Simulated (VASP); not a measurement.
# Rb2MnF4 (I4/mmm) in VASP: single point with PBEsol

Aim: the single point of Rb2MnF4 with PBEsol.

Program: VASP 6.6.1. These are calculated values, not measurements. Logs are shortened: lines on timing, memory, paths and dates and some standing lists are left out, and cuts for length are marked.

## 1. The cell of the first run

The structure is tetragonal, space group I4/mmm (No. 139). The conventional cell has a = 4.226 Å, b = 4.226 Å, c = 13.731 Å, α = 90.00°, β = 90.00°, γ = 90.00°. Within 3.7 Å of Rb (site symmetry 4mm) lie 9 F at 2.77 to 2.99 Å and 4 Mn at 3.60 Å. Within 2.8 Å of Mn (site symmetry 4/mmm) lie 6 F at 2.09 to 2.11 Å. Within 3.0 Å of F (site symmetry mmm) lie 2 Mn at 2.11 Å and 4 Rb at 2.91 Å and 8 F at 2.97 to 2.99 Å. Within 2.8 Å of F (site symmetry 4mm) lie 1 Mn at 2.09 Å and 1 Rb at 2.77 Å.

## 2. Single point, PBEsol, collinear spin, ferromagnetic start

INCAR reads:

```
PREC = Accurate
ENCUT = 520
EDIFF = 1E-6
ISMEAR = -1
SIGMA = 0.05
LREAL = False
LASPH = True
NELM = 150
ALGO = Normal
ISIF = 2
LWAVE = False
LCHARG = False
ISPIN = 2
MAGMOM = 0 0 4 0 0 0 0
LORBIT = 11
LMAXMIX = 4
GGA = PS
NBANDS = 42
KPAR = 4
```

KPOINTS reads:

```
regular mesh
0
Gamma
  9 9 9
```

POSCAR reads:

```
Rb2MnF4
1.0
   -2.1130451155      2.1130451155      6.8656020634
    2.1130451155     -2.1130451155      6.8656020634
    2.1130451155      2.1130451155     -6.8656020634
Rb Mn F
2 1 4
Direct
    0.6456212547      0.6456212547      0.0000000000
    0.3543787453      0.3543787453      0.0000000000
    0.0000000000      0.0000000000      0.0000000000
    0.0000000000      0.5000000000      0.5000000000
    0.5000000000      0.0000000000      0.5000000000
    0.8476323973      0.8476323973      0.0000000000
    0.1523676027      0.1523676027      0.0000000000
```

Potentials or basis: VASP PAW PBE potentials, release 64 (Rb_sv, Mn_pv, F).

On the command line:

```console
$ cat potpaw_PBE.64/Rb_sv/POTCAR potpaw_PBE.64/Mn_pv/POTCAR potpaw_PBE.64/F/POTCAR > POTCAR
$ mpirun -np 4 vasp_std > vasp.out
```

OUTCAR:

```text
PREC = Accurate
   ENCUT = 520
   EDIFF = 1E-6
   ISMEAR = -1
   LREAL = False
   LASPH = True
   NELM = 150
   ISIF = 2
   ISPIN = 2
   LORBIT = 11
   GGA = PS

 ion  position               nearest neighbor table
   1  0.646  0.646  0.000-   6 2.77   5 2.91   4 2.91   5 2.91   4 2.91   7 2.99   7 2.99   7 2.99
                             7 2.99   3 3.60   3 3.60   3 3.60   3 3.60   2 4.00   2 4.14   2 4.14
   2  0.354  0.354  0.000-   7 2.77   4 2.91   5 2.91   5 2.91   4 2.91   6 2.99   6 2.99   6 2.99
                             6 2.99   3 3.60   3 3.60   3 3.60   3 3.60   1 4.00   1 4.14   1 4.14
   3  0.000  0.000  0.000-   6 2.09   7 2.09   4 2.11   5 2.11   4 2.11   5 2.11   1 3.60   2 3.60
                             1 3.60   2 3.60   1 3.60   2 3.60   1 3.60   2 3.60
   4  0.000  0.500  0.500-   3 2.11   3 2.11   1 2.91   2 2.91   1 2.91   2 2.91
   5  0.500  0.000  0.500-   3 2.11   3 2.11   1 2.91   2 2.91   2 2.91   1 2.91
   6  0.848  0.848  0.000-   3 2.09   1 2.77   2 2.99   2 2.99   2 2.99   2 2.99
   7  0.152  0.152  0.000-   3 2.09   2 2.77   1 2.99   1 2.99   1 2.99   1 2.99

  LATTYP: Found a body centered tetragonal cell.
 ALAT       =     4.2260902310
 C/A-ratio  =     3.2491507224

  Lattice vectors:

 A1 = (  -2.1130451155,   2.1130451155,   6.8656020634)
 A2 = (   2.1130451155,  -2.1130451155,   6.8656020634)
 A3 = (   2.1130451155,   2.1130451155,  -6.8656020634)

Analysis of symmetry for initial positions (statically):
=====================================================================
 Subroutine PRICEL returns:
 Original cell was already a primitive cell.

 Routine SETGRP: Setting up the symmetry group for a
 body centered tetragonal supercell.

 Subroutine GETGRP returns: Found 16 space group operations
 (whereof 16 operations were pure point group operations)
 out of a pool of 16 trial point group operations.

The static configuration has the point symmetry D_4h.

Analysis of symmetry for dynamics (positions and initial velocities):
=====================================================================
 Subroutine PRICEL returns:
 Original cell was already a primitive cell.

 Routine SETGRP: Setting up the symmetry group for a
 body centered tetragonal supercell.

 Subroutine GETGRP returns: Found 16 space group operations
 (whereof 16 operations were pure point group operations)
 out of a pool of 16 trial point group operations.

The dynamic configuration has the point symmetry D_4h.

Analysis of structural, dynamic, and magnetic symmetry:
=====================================================================
 Subroutine PRICEL returns:
 Original cell was already a primitive cell.

 Routine SETGRP: Setting up the symmetry group for a
 body centered tetragonal supercell.

 Subroutine GETGRP returns: Found 16 space group operations
 (whereof 16 operations were pure point group operations)
 out of a pool of 16 trial point group operations.

The overall configuration has the point symmetry D_4h.

 Subroutine INISYM returns: Found 16 space group operations
 (whereof 16 operations are pure point group operations),
 and found     1 'primitive' translations

----------------------------------------------------------------------------------------

                                     Primitive cell

  volume of cell :     122.6185

  direct lattice vectors                    reciprocal lattice vectors
    -2.113045115  2.113045115  6.865602063     0.000000000  0.236625331  0.072826825
     2.113045115 -2.113045115  6.865602063     0.236625331  0.000000000  0.072826825
     2.113045115  2.113045115 -6.865602063     0.236625331  0.236625331  0.000000000

  length of vectors
     7.487750731  7.487750731  7.487750731     0.247578864  0.247578864  0.334638752

  position of ions in fractional coordinates (direct lattice)
     0.645621255  0.645621255  0.000000000
     0.354378745  0.354378745  0.000000000
     0.000000000  0.000000000  0.000000000
     0.000000000  0.500000000  0.500000000
     0.500000000  0.000000000  0.500000000
     0.847632397  0.847632397  0.000000000
     0.152367603  0.152367603  0.000000000

  ion indices of the primitive-cell ions
   primitive index   ion index
                 1           1
                 2           2
                 3           3
                 4           4
[... 59 lines left out ...]
   total plane-waves  NPLWV = 175616
   dimension x,y,z NGX =    56 NGY =   56 NGZ =   56
   dimension x,y,z NGXF=   112 NGYF=  112 NGZF=  112
   ions per type =               2   1   4
   NGX,Y,Z   is equivalent  to a cutoff of  12.43, 12.43, 12.43 a.u.
   NGXF,Y,Z  is equivalent  to a cutoff of  24.87, 24.87, 24.87 a.u.
 SYSTEM =  unknown system
   PREC   = accura    normal or accurate (medium, high low for compatibility)
   ISTART =      0    job   : 0-new  1-cont  2-samecut
   ICHARG =      2    charge: 1-file 2-atom 10-const
   ISPIN  =      2    spin polarized calculation?
   LNONCOLLINEAR =      F non collinear calculations
   LSORBIT =      F    spin-orbit coupling
   LASPH  =      T    aspherical Exc in radial PAW
   ENCUT  =  520.0 eV  38.22 Ry    6.18 a.u.  13.92 13.92 13.92*2*pi/ulx,y,z
   NELM   =    150;   NELMIN=  2; NELMDL= -5     # of ELM steps
   EDIFF  = 0.1E-05   stopping-criterion for ELM
   LREAL  =      F    real-space projection
   EDIFFG = 0.1E-04   stopping-criterion for IOM
   NSW    =      0    number of steps for IOM
   IBRION =     -1    ionic relax: 0-MD 1-quasi-New 2-CG
   NFREE  =      0    steps in history (QN), initial steepest desc. (CG)
   ISIF   =      2    stress and relaxation
   ISYM   =      2    0-nonsym 1-usesym 2-fastsym
   POTIM  = 0.5000    time-step for ionic-motion
   TEBEG  =    0.0;   TEEND  =   0.0 temperature during run
   PSTRESS=    0.0 pullay stress
   NELECT =      59.0000    total number of electrons
   NUPDOWN=      -1.0000    fix difference up-down
   EMIN   =  10.00;   EMAX   =-10.00  energy-range for DOS
   EFERMI =   0.00;   METHOD = LEGACY
   ISMEAR =    -1;   SIGMA  =   0.05  broadening in eV -4-tet -1-fermi 0-gaus
   EFERMI_NEDOS =   21; number of points for ismear=-14 and -15
   IALGO  =     38    algorithm
   IMIX   =      4    mixing-type and parameters
     AMIX     =   0.40;   BMIX     =  1.00
     AMIX_MAG =   1.60;   BMIX_MAG =  1.00
  volume/ion in A,a.u.               =      17.52       118.21
  Fermi-wavevector in a.u.,A,eV,Ry     =   1.282843  2.424221 22.390913  1.645686
  Thomas-Fermi vector in A             =   2.415131
   LORBIT       =     11    0 simple, 1 ext, 2 COOP (PROOUT), +10 PAW based schemes
   GGA     = PS    functional components
   LHFCALC =     F    Hartree Fock is set to
   AEXX    =    0.0000 exact exchange contribution
   IVDW    =     0    specifies the selected vdW correction
   LEPSILON=     F    determine dielectric tensor
   LRPA    =     F    only Hartree local field effects (RPA)
 spin polarized calculation
  energy-cutoff  :      520.00
  volume of cell :      122.62
 maximum number of plane-waves:      3322
   NGX = 27   NGY = 27   NGZ = 27

 number of electron      58.9999976 magnetization       5.0000448

 Free energy of the ion-electron system (eV)
  ---------------------------------------------------
  ext. energy  EPLUGINS =         0.00000000
  ---------------------------------------------------
  free energy    TOTEN  =       -37.55654413 eV

  energy without entropy =      -37.55654412  energy(sigma->0) =      -37.55654412

 E-fermi :   3.2131     XC(G=0):  -9.1897

 val. band max:        2.4173223715   @ k =  -0.4444   0.4444   0.0000
 cond. band min:       3.8724945265   @ k =   0.0000   0.0000   0.0000
 fundamental gap:      1.4551721550
 Fermi energy:         3.2131022351

 spin component 1

 k-point     1 :       0.0000    0.0000    0.0000
  band No.  band energies     occupation
      1     -47.5628      1.00000
      2     -47.5628      1.00000
      3     -47.4909      1.00000
      4     -24.6673      1.00000
      5     -24.5649      1.00000
      6     -21.8782      1.00000
[... 1045 lines left out ...]
     40      11.1221      0.00000
     41      11.3972      0.00000

 [... further k-points ...]

 spin component 2

 k-point     1 :       0.0000    0.0000    0.0000
  band No.  band energies     occupation
      1     -42.6970      1.00000
      2     -42.6970      1.00000
      3     -42.6324      1.00000
      4     -24.6635      1.00000
      5     -24.5637      1.00000
      6     -21.7230      1.00000
[... 1045 lines left out ...]
     40      11.3947      0.00000
     41      11.5558      0.00000

 [... further k-points ...]

 [bands above 41 left out]

------------------------ aborting loop because EDIFF is reached ----------------------------------------

  FORCE on cell =-STRESS in cart. coord.  units (eV):
  Direction    XX          YY          ZZ          XY          YZ          ZX
  --------------------------------------------------------------------------------------
  -------------------------------------------------------------------------------------
  Total        0.0146420      0.0146420      0.0378611      0.0000000     -0.0000000      0.0000000
  in kB        0.1913181      0.1913181      0.4947060      0.0000000     -0.0000000      0.0000000
  external PRESSURE =       0.2924474 kB  Pullay stress =       0.0000000 kB

 VOLUME and BASIS-vectors are now :
 -----------------------------------------------------------------------------
  energy-cutoff  :      520.00
  volume of cell :      122.62
      direct lattice vectors                 reciprocal lattice vectors
    -2.113045115  2.113045115  6.865602063     0.000000000  0.236625331  0.072826825
     2.113045115 -2.113045115  6.865602063     0.236625331  0.000000000  0.072826825
     2.113045115  2.113045115 -6.865602063     0.236625331  0.236625331  0.000000000

 POSITION                                       TOTAL-FORCE (eV/Angst)
 -----------------------------------------------------------------------------------
      0.00000      0.00000      8.86516        -0.000000     -0.000000      0.012803
      0.00000      0.00000      4.86605         0.000000      0.000000     -0.012803
      0.00000      0.00000      0.00000        -0.000000     -0.000000     -0.000000
      2.11305      0.00000      0.00000        -0.000000     -0.000000     -0.000000
      0.00000      2.11305      0.00000        -0.000000     -0.000000     -0.000000
      0.00000      0.00000     11.63901         0.000000      0.000000     -0.030894
      0.00000      0.00000      2.09219         0.000000      0.000000      0.030894
 -----------------------------------------------------------------------------------
    total drift:                                0.000000      0.000000     -0.000000

  FREE ENERGIE OF THE ION-ELECTRON SYSTEM (eV)
  ---------------------------------------------------
  free  energy   TOTEN  =       -37.5565441292 eV

  energy  without entropy=      -37.5565441182  energy(sigma->0) =      -37.55654412

 total charge

# of ion       s       p       d       tot
------------------------------------------
    1        1.936   5.357   0.025   7.318
    2        1.936   5.357   0.025   7.318
    3        0.181   6.168   4.971  11.320
    4        1.732   4.351   0.000   6.082
    5        1.732   4.351   0.000   6.082
    6        1.730   4.334   0.000   6.064
    7        1.730   4.334   0.000   6.064
--------------------------------------------------
tot         10.977  34.252   5.021  50.250

 magnetization (x)

# of ion       s       p       d       tot
------------------------------------------
    1        0.000   0.001   0.001   0.001
    2        0.000   0.001   0.001   0.001
    3        0.025   0.024   4.497   4.546
    4        0.007   0.058   0.000   0.064
    5        0.007   0.058   0.000   0.064
    6        0.003   0.037   0.000   0.039
    7        0.003   0.037   0.000   0.039
--------------------------------------------------
tot          0.043   0.214   4.499   4.756
```

It took 11 min on 4 MPI ranks of Intel Xeon Platinum 8259CL at 2.50GHz (Skylake/Cascade Lake), shared host; peak memory 0.96 GiB.

Results:

| Quantity | Value |
| --- | --- |
| Free energy | -37.5565 eV |
| Pressure | 0.0 GPa |
| Largest force | 0.031 eV/Å |
| Band gap on the k mesh | 1.46 eV (least direct gap 2.25 eV) |
| Net moment | 5.00 μB per cell |
| Site moments | Rb +0.00; Mn +4.55; F +0.06, +0.04 (each value once) μB |
| Valence electrons inside the program's atomic spheres | Rb 7.32; Mn 11.32; F 6.08, 6.06 (each value once) |

Forces on the atoms (eV/Å):
```
Rb   0.000  0.000  0.013
Rb   0.000  0.000 -0.013
Mn   0.000  0.000  0.000
F    0.000  0.000  0.000
F    0.000  0.000  0.000
F    0.000  0.000 -0.031
F    0.000  0.000  0.031
```

Caveat: the PAW data sets were made with another functional, which shifts forces and pressure a little; a cell with one magnetic atom can't hold antiferromagnetic order, which such compounds often take. A k mesh can miss the band edges.
